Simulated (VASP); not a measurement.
## KCl (Sylvite): heat capacity and expansion from phonons

Wanted: volume, bulk modulus and heat capacity of KCl (Sylvite) against temperature. The start is a cell from a database of measured crystal structures.

Method: PBEsol; plane waves and PAW (K_sv, Cl), in VASP 6.6.1.

### Step 1. Starting point

It takes space group Fm-3m (No. 225, cubic). The conventional cell has a = 6.293 Å, b = 6.293 Å, c = 6.293 Å, α = 90.00°, β = 90.00°, γ = 90.00°. K has 6 Cl at 3.15 Å nearest. Nearest to Cl lie 6 K at 3.15 Å. Farther neighbours and most contacts between anions are not listed.

### Step 2. Relaxation

The series of volumes is laid round the static minimum, so the cell is relaxed first.

INCAR

```
SYSTEM = KCl
PREC = Accurate
ENCUT = 400
EDIFF = 1E-07
NELM = 100
ISMEAR = 0
SIGMA = 0.05
LREAL = .FALSE.
ALGO = Normal
GGA = PS
NBANDS = 14
LORBIT = 11
LWAVE = .FALSE.
LCHARG = .FALSE.
KPAR = 12
IBRION = 2
NSW = 50
ISIF = 3
EDIFFG = -0.003
```

POSCAR

```
KCl
1.0
    0.0000000000      3.1464700000      3.1464700000
    3.1464700000      0.0000000000      3.1464700000
    3.1464700000      3.1464700000      0.0000000000
K Cl
1 1
Direct
    0.0000000000      0.0000000000      0.0000000000
    0.5000000000      0.5000000000      0.5000000000
```

KPOINTS

```
Automatic mesh
0
Gamma
9 9 9
0 0 0
```

The projector-augmented-wave data sets are K_sv and Cl (PBE family, release 64).

Launch:

```sh
$ mpirun -np 12 vasp_std
```

Output:

```text
[banner, memory and clock lines left out]
running   12 mpi-ranks, on    1 nodes
 distrk:  each k-point on    1 cores,   12 groups
 distr:  one band on    1 cores,    1 groups

 POSCAR found type information on POSCAR K Cl
 POSCAR found :  2 types and       2 ions
|                                                                             |
|           W    W    AA    RRRRR   N    N  II  N    N   GGGG   !!!           |
|           W    W   A  A   R    R  NN   N  II  NN   N  G    G  !!!           |
|           W    W  A    A  R    R  N N  N  II  N N  N  G       !!!           |
|           W WW W  AAAAAA  RRRRR   N  N N  II  N  N N  G  GGG   !            |
|           WW  WW  A    A  R   R   N   NN  II  N   NN  G    G                |
|           W    W  A    A  R    R  N    N  II  N    N   GGGG   !!!           |
|                                                                             |
|     For optimal performance we recommend to set                             |
|       NCORE = 2 up to number-of-cores-per-socket                            |
|     NCORE specifies how many cores store one orbital (NPAR=cpu/NCORE).      |
|     This setting can greatly improve the performance of VASP for DFT.       |
|     The default, NCORE=1 might be grossly inefficient on modern             |
|     multi-core architectures or massively parallel machines. Do your        |
|     Unfortunately you need to use the default for GW and RPA                |
|     calculations (for HF NCORE is supported but not extensively tested      |
|     yet).                                                                   |
|                                                                             |

|                                                                             |
|               ----> ADVICE to this user running VASP <----                  |
|                                                                             |
|     You enforced a specific xc type in the INCAR file but a different       |
|     [... a line on the potential file left out ...]
|     I HOPE YOU KNOW WHAT YOU ARE DOING!                                     |
|                                                                             |

 LDA part: xc-table for (Slater+PW92), standard interpolation
 POSCAR, INCAR and KPOINTS ok, starting setup
 FFT: planning ... GRIDC
 FFT: planning ... GRID_SOFT
 FFT: planning ... GRID
 WAVECAR not read
 entering main loop
       N       E                     dE             d eps       ncg     rms          rms(c)
DAV:   1     0.870267353497E+02    0.87027E+02   -0.62254E+03   980   0.835E+02
DAV:   2    -0.195144811070E+01   -0.88978E+02   -0.84077E+02  1278   0.223E+02
DAV:   3    -0.707269890752E+01   -0.51213E+01   -0.50997E+01  1344   0.496E+01
DAV:   4    -0.727068193134E+01   -0.19798E+00   -0.19791E+00  1492   0.865E+00
DAV:   5    -0.727224461511E+01   -0.15627E-02   -0.15627E-02  1324   0.861E-01    0.321E+00
DAV:   6    -0.702529357330E+01    0.24695E+00   -0.38995E-01  1220   0.338E+00    0.264E+00
DAV:   7    -0.701143126602E+01    0.13862E-01   -0.88861E-02  1304   0.176E+00    0.153E+00
DAV:   8    -0.702159152539E+01   -0.10160E-01   -0.16286E-02  1298   0.961E-01    0.196E-01
DAV:   9    -0.702214611510E+01   -0.55459E-03   -0.98470E-04  1294   0.196E-01    0.977E-02
DAV:  10    -0.702273177227E+01   -0.58566E-03   -0.56935E-04  1028   0.157E-01    0.210E-02
DAV:  11    -0.702274295360E+01   -0.11181E-04   -0.18398E-05  1364   0.276E-02    0.115E-02
DAV:  12    -0.702274721309E+01   -0.42595E-05   -0.76726E-06  1082   0.166E-02    0.568E-03
DAV:  13    -0.702274726121E+01   -0.48118E-07   -0.78662E-07  1190   0.601E-03
   1 F= -.70227473E+01 E0= -.70227473E+01  d E =-.702275E+01
 curvature:   0.00 expect dE= 0.000E+00 dE for cont linesearch  0.000E+00
 trial: gam= 0.00000 g(F)=  0.000E+00 g(S)=  0.139E-02 ort = 0.000E+00 (trialstep = 0.100E+01)
 search vector abs. value=  0.139E-02
 bond charge predicted
       N       E                     dE             d eps       ncg     rms          rms(c)
DAV:   1    -0.703455638836E+01   -0.11809E-01   -0.22693E-01  1238   0.422E+00    0.677E-01
DAV:   2    -0.702561763209E+01    0.89388E-02   -0.20783E-02  1234   0.118E+00    0.248E-01
DAV:   3    -0.702373488390E+01    0.18827E-02   -0.55822E-03  1718   0.564E-01    0.189E-01
DAV:   4    -0.702377566669E+01   -0.40783E-04   -0.20440E-04  1876   0.770E-02    0.964E-02
DAV:   5    -0.702381924316E+01   -0.43576E-04   -0.16775E-04  1726   0.587E-02    0.141E-02
DAV:   6    -0.702381699770E+01    0.22455E-05   -0.49029E-06  1486   0.199E-02    0.701E-03
DAV:   7    -0.702381902369E+01   -0.20260E-05   -0.20901E-06  1642   0.897E-03    0.394E-03
DAV:   8    -0.702381847940E+01    0.54429E-06   -0.28099E-07  1282   0.419E-03    0.437E-04
DAV:   9    -0.702381842803E+01    0.51377E-07   -0.23278E-08   600   0.947E-04
   2 F= -.70238184E+01 E0= -.70238184E+01  d E =-.107117E-02
[...]
3 F= -.70241965E+01 E0= -.70241965E+01  d E =-.144922E-02
 curvature:  -1.01 expect dE=-0.751E-05 dE for cont linesearch -0.751E-05
 ZBRENT: extrapolating
 opt :   2.0440  next Energy=    -7.024204 (dE=-0.146E-02)
 bond charge predicted
       N       E                     dE             d eps       ncg     rms          rms(c)
DAV:   1    -0.702443316780E+01   -0.23662E-03   -0.48528E-03  1220   0.618E-01    0.100E-01
DAV:   2    -0.702424132969E+01    0.19184E-03   -0.44348E-04  1254   0.172E-01    0.364E-02
DAV:   3    -0.702420004935E+01    0.41280E-04   -0.11831E-04  1724   0.823E-02    0.285E-02
DAV:   4    -0.702420213267E+01   -0.20833E-05   -0.44685E-06  1882   0.114E-02    0.143E-02
DAV:   5    -0.702420443050E+01   -0.22978E-05   -0.38109E-06  1726   0.899E-03    0.217E-03
DAV:   6    -0.702420435978E+01    0.70718E-07   -0.93340E-08   918   0.297E-03
   4 F= -.70242044E+01 E0= -.70242044E+01  d E =-.145710E-02
 curvature:  -1.00 expect dE=-0.288E-07 dE for cont linesearch -0.288E-07
 trial: gam= 0.00000 g(F)=  0.765E-63 g(S)=  0.288E-07 ort =-0.633E-05 (trialstep = 0.121E+01)
 search vector abs. value=  0.289E-07
 reached required accuracy - stopping structural energy minimisation
```

Elapsed: 8.2 s, on 12 MPI ranks of Intel Xeon 6975P-C (Granite Rapids), shared host; peak memory 2.3 GiB; 90 s of CPU time.

The logs omit lines about the potential files and the build; timing stands in the text.

Parts of OUTCAR (step 2):

```text
ion  position               nearest neighbor table
   1  0.000  0.000  0.000-   2 3.15   2 3.15   2 3.15   2 3.15   2 3.15   2 3.15
   2  0.500  0.500  0.500-   1 3.15   1 3.15   1 3.15   1 3.15   1 3.15   1 3.15

  LATTYP: Found a face centered cubic cell.
 ALAT       =     6.2929400000

 Subroutine GETGRP returns: Found 48 space group operations
 (whereof 48 operations were pure point group operations)

The static configuration has the point symmetry O_h .

 Found     35 irreducible k-points:

   k-points           NKPTS =     35   k-points in BZ     NKDIM =     35   number of bands    NBANDS=     14

   dimension x,y,z NGX =    30 NGY =   30 NGZ =   30
   dimension x,y,z NGXF=    60 NGYF=   60 NGZF=   60

   ENCUT  =  400.0 eV  29.40 Ry    5.42 a.u.   7.26  7.26  7.26*2*pi/ulx,y,z

   NELECT =      16.0000    total number of electrons

 k-points in reciprocal lattice and weights: Automatic mesh
   0.00000000  0.00000000  0.00000000       0.001
   0.11111111  0.00000000  0.00000000       0.011
   0.22222222  0.00000000  0.00000000       0.011
   0.33333333  0.00000000  0.00000000       0.011
   0.44444444  0.00000000  0.00000000       0.011
   0.11111111  0.11111111  0.00000000       0.008
   0.22222222  0.11111111  0.00000000       0.033
   0.33333333  0.11111111  0.00000000       0.033
   0.44444444  0.11111111  0.00000000       0.033
[...]
-0.33333333  0.44444444  0.11111111       0.033
  -0.33333333  0.44444444  0.22222222       0.033

 average (electrostatic) potential at core
       1 -35.9992       2 -94.4523

 E-fermi :  -1.5125

 k-point     1 :       0.0000    0.0000    0.0000
  band No.  band energies     occupation
    ...
      4     -12.3451      2.00000
      5     -12.3451      2.00000
      6      -1.8230      2.00000
      7      -1.8230      2.00000
      8      -1.8230      2.00000
      9       3.2646      0.00000
     10       6.4778      0.00000
     11       6.4778      0.00000
     12       6.4778      0.00000
     13       7.3770      0.00000
    ...

 k-point     2 :       0.1111    0.0000    0.0000
  band No.  band energies     occupation
    ...
      4     -12.3463      2.00000
      5     -12.3132      2.00000
      6      -1.9881      2.00000
      7      -1.8669      2.00000
      8      -1.8669      2.00000
      9       3.5751      0.00000
     10       6.3711      0.00000
     11       6.6378      0.00000
     12       6.6378      0.00000
     13       7.5531      0.00000
    ...

 k-point     3 :       0.2222    0.0000    0.0000
  band No.  band energies     occupation
    ...
      4     -12.3493      2.00000
      5     -12.2362      2.00000
      6      -2.3545      2.00000
      7      -1.9745      2.00000
      8      -1.9745      2.00000
      9       4.3346      0.00000
     10       6.2502      0.00000
     11       7.0974      0.00000
     12       7.0974      0.00000
     13       8.0477      0.00000
    ...

  Total        0.0006309      0.0006309      0.0006309      0.0000000      0.0000000     -0.0000000
  in kB        0.0165626      0.0165626      0.0165626      0.0000000      0.0000000     -0.0000000
  external PRESSURE =       0.0165626 kB  Pullay stress =       0.0000000 kB

  energy-cutoff  :      400.00
  volume of cell :       61.03
      direct lattice vectors                 reciprocal lattice vectors
    -0.000000000  3.124965174  3.124965174    -0.160001783  0.160001783  0.160001783
     3.124965174 -0.000000000  3.124965174     0.160001783 -0.160001783  0.160001783
     3.124965174  3.124965174  0.000000000     0.160001783  0.160001783 -0.160001783

 POSITION                                       TOTAL-FORCE (eV/Angst)
 -----------------------------------------------------------------------------------
      0.00000      0.00000      0.00000        -0.000000     -0.000000     -0.000000
      3.12497      3.12497      3.12497         0.000000      0.000000      0.000000
 -----------------------------------------------------------------------------------
    total drift:                                0.000000      0.000000      0.000000

  FREE ENERGIE OF THE ION-ELECTRON SYSTEM (eV)
  ---------------------------------------------------
  free  energy   TOTEN  =        -7.0242043598 eV

  energy  without entropy=       -7.0242043598  energy(sigma->0) =       -7.02420436

 reached required accuracy - stopping structural energy minimisation

 total charge
# of ion       s       p       d       tot
------------------------------------------
    1        1.956   5.569   0.027   7.552
    2        1.578   3.542   0.000   5.120
--------------------------------------------------
tot          3.534   9.111   0.027  12.672

[... 3 further parts left out ...]
```

CONTCAR:

```
KCl
   1.00000000000000
    -0.0000000000000000    3.1249651744612947    3.1249651744612947
     3.1249651744612947   -0.0000000000000000    3.1249651744612947
     3.1249651744612947    3.1249651744612947    0.0000000000000000
  K               Cl
     1     1
Direct
     0.0000000000000000    0.0000000000000000    0.0000000000000000
     0.5000000000000000    0.5000000000000000    0.5000000000000000
```

The gap is read on the k-mesh alone, so it is an upper bound where the band edges lie off the mesh. The PAW data sets were made with PBE, which is usual practice but a small mismatch for other functionals. The run keeps the 48 symmetry operations of its start, so it cannot find a distortion of lower symmetry.

The steps of the relaxation:

```tsv
step	energy less that of the first step (eV)	largest force (eV/Å)	pressure (GPa)	volume (Å³)
1	0.0000	0.0000	-0.36	62.30
2	-0.0011	0.0000	-0.19	61.68
3	-0.0014	0.0000	-0.03	61.12
4	-0.0015	0.0000	0.00	61.03
```

```tsv
conventional cell, symmetrised	before	after	change
a (Å)	6.293	6.250	-0.7 %
b (Å)	6.293	6.250	-0.7 %
c (Å)	6.293	6.250	-0.7 %
volume (Å³/atom)	31.15	30.52	-2.0 %
```

Final coordinates:

```
K Cl
1.0
     0.00000    3.12497    3.12497
     3.12497    0.00000    3.12497
     3.12497    3.12497    0.00000
K Cl
1 1
Direct
  0.00000 0.00000 0.00000
  0.50000 0.50000 0.50000
```

Numbers from this step:

- electronic steps: 37
- electrons: 16
- bands: 14
- irreducible k points: 35
- symmetry operations: 48
- free energy (TOTEN): -7.024 eV
- Fermi energy: -1.512 eV
- pressure: 0.001656 GPa
- metallic: no
- valence top at k: 0, 0, 0
- conduction bottom at k: 0, 0, 0
- least direct gap at k: 0, 0, 0
- gap on the k-mesh: 5.088 eV
- least direct gap on the k-mesh: 5.088 eV

### Step 3. Second relaxation

A second run rebuilds the plane-wave basis for the relaxed cell; where the first run showed a metal, it also takes Methfessel-Paxton smearing.

INCAR is that of step 2.

POSCAR

```
KCl
1.0
    0.0000000000      3.1249651745      3.1249651745
    3.1249651745      0.0000000000      3.1249651745
    3.1249651745      3.1249651745      0.0000000000
K Cl
1 1
Direct
    0.0000000000      0.0000000000      0.0000000000
    0.5000000000      0.5000000000      0.5000000000
```

KPOINTS is that of step 2.

Launch:

```sh
$ mpirun -np 12 vasp_std
```

Output:

```text
[banner, memory and clock lines left out]
running   12 mpi-ranks, on    1 nodes
 distrk:  each k-point on    1 cores,   12 groups
 distr:  one band on    1 cores,    1 groups

 POSCAR found type information on POSCAR K Cl
 POSCAR found :  2 types and       2 ions
 [... a notice as in an earlier step ...]

 [... a notice as in an earlier step ...]

 LDA part: xc-table for (Slater+PW92), standard interpolation
 POSCAR, INCAR and KPOINTS ok, starting setup
 FFT: planning ... GRIDC
 FFT: planning ... GRID_SOFT
 FFT: planning ... GRID
 WAVECAR not read
 entering main loop
       N       E                     dE             d eps       ncg     rms          rms(c)
DAV:   1     0.860152716200E+02    0.86015E+02   -0.61868E+03   980   0.837E+02
DAV:   2    -0.215009971637E+01   -0.88165E+02   -0.82094E+02  1314   0.228E+02
DAV:   3    -0.707050893208E+01   -0.49204E+01   -0.48974E+01  1310   0.478E+01
DAV:   4    -0.726775558498E+01   -0.19725E+00   -0.19712E+00  1526   0.862E+00
DAV:   5    -0.726896078711E+01   -0.12052E-02   -0.12052E-02  1292   0.748E-01    0.333E+00
DAV:   6    -0.702649845107E+01    0.24246E+00   -0.38200E-01  1184   0.339E+00    0.273E+00
DAV:   7    -0.701299944554E+01    0.13499E-01   -0.87318E-02  1310   0.177E+00    0.157E+00
DAV:   8    -0.702285462795E+01   -0.98552E-02   -0.16029E-02  1320   0.952E-01    0.196E-01
DAV:   9    -0.702334601803E+01   -0.49139E-03   -0.78186E-04  1278   0.179E-01    0.968E-02
DAV:  10    -0.702391649023E+01   -0.57047E-03   -0.54925E-04  1040   0.153E-01    0.189E-02
DAV:  11    -0.702392783763E+01   -0.11347E-04   -0.17280E-05  1366   0.268E-02    0.112E-02
DAV:  12    -0.702393152897E+01   -0.36913E-05   -0.66102E-06  1082   0.156E-02    0.612E-03
DAV:  13    -0.702393145207E+01    0.76898E-07   -0.74518E-07  1202   0.585E-03
   1 F= -.70239315E+01 E0= -.70239315E+01  d E =-.702393E+01
 curvature:   0.00 expect dE= 0.000E+00 dE for cont linesearch  0.000E+00
 trial: gam= 0.00000 g(F)=  0.530E-60 g(S)=  0.406E-06 ort = 0.000E+00 (trialstep = 0.100E+01)
 search vector abs. value=  0.406E-06
 reached required accuracy - stopping structural energy minimisation
```

Wall time 3.8 s (12 MPI ranks); peak memory 2 GiB.

From OUTCAR (step 3):

```text
  LATTYP: Found a face centered cubic cell.
 ALAT       =     6.2499303490

The static configuration has the point symmetry O_h .

 Found     35 irreducible k-points:

   ENCUT  =  400.0 eV  29.40 Ry    5.42 a.u.   7.21  7.21  7.21*2*pi/ulx,y,z

   NELECT =      16.0000    total number of electrons

 E-fermi :  -1.5125

 k-point     1 :       0.0000    0.0000    0.0000
  band No.  band energies     occupation
    ...
      4     -12.3451      2.00000
      5     -12.3451      2.00000
      6      -1.8230      2.00000
      7      -1.8230      2.00000
      8      -1.8230      2.00000
      9       3.2645      0.00000
     10       6.4781      0.00000
     11       6.4781      0.00000
     12       6.4781      0.00000
     13       7.3769      0.00000
    ...

 k-point     2 :       0.1111    0.0000    0.0000
  band No.  band energies     occupation
    ...
      4     -12.3463      2.00000
      5     -12.3133      2.00000
      6      -1.9883      2.00000
      7      -1.8670      2.00000
      8      -1.8670      2.00000
      9       3.5749      0.00000
     10       6.3711      0.00000
     11       6.6378      0.00000
     12       6.6378      0.00000
     13       7.5531      0.00000
    ...

  Total        0.0023686      0.0023686      0.0023686     -0.0000000     -0.0000000      0.0000000
  in kB        0.0621767      0.0621767      0.0621767     -0.0000000     -0.0000000      0.0000000
  external PRESSURE =       0.0621767 kB  Pullay stress =       0.0000000 kB

  energy-cutoff  :      400.00
  volume of cell :       61.03
      direct lattice vectors                 reciprocal lattice vectors
     0.000000000  3.124965175  3.124965175    -0.160001783  0.160001783  0.160001783
     3.124965175  0.000000000  3.124965175     0.160001783 -0.160001783  0.160001783
     3.124965175  3.124965175  0.000000000     0.160001783  0.160001783 -0.160001783

 POSITION                                       TOTAL-FORCE (eV/Angst)
 -----------------------------------------------------------------------------------
      0.00000      0.00000      0.00000         0.000000      0.000000      0.000000
      3.12497      3.12497      3.12497        -0.000000     -0.000000     -0.000000
 -----------------------------------------------------------------------------------
    total drift:                                0.000000      0.000000      0.000000

  FREE ENERGIE OF THE ION-ELECTRON SYSTEM (eV)
  ---------------------------------------------------
  free  energy   TOTEN  =        -7.0239314521 eV

  energy  without entropy=       -7.0239314521  energy(sigma->0) =       -7.02393145

 total charge
# of ion       s       p       d       tot
------------------------------------------
    1        1.956   5.569   0.027   7.552
    2        1.578   3.542   0.000   5.120
--------------------------------------------------
tot          3.534   9.110   0.027  12.672

[... 5 parts as in an earlier step ...]

[... 6 further parts left out ...]
```

CONTCAR:

```
KCl
   1.00000000000000
     0.0000000000000000    3.1249651745000002    3.1249651745000002
     3.1249651745000002    0.0000000000000000    3.1249651745000002
     3.1249651745000002    3.1249651745000002    0.0000000000000000
  K               Cl
     1     1
Direct
     0.0000000000000000    0.0000000000000000    0.0000000000000000
     0.5000000000000000    0.5000000000000000    0.5000000000000000
```

Little changed from the start: no atom moved by 0.005 Å and no cell edge by 0.1 %.

This step gave:

| Quantity | Value |
| --- | --- |
| electronic steps | 13 |
| pressure | 0.006218 GPa |

(Part 1 of 6 ends here.)

[Lines on the potential files, build, host, timing and source positions are cut from VASP's logs without a mark.]

[Logs are printed without paths, hosts, clocks, repeated set-up lines and the standing remarks that a program may print on its own settings, such as how far it seeks lower states.]

[Hosts, paths, dates, database ids (printed as entryN), source tags and the programs' standing remarks are cut or masked in the printed files.]

[In band tables of VASP the shares of atoms and orbitals are scaled to a sum of 1 inside the atoms' spheres.]
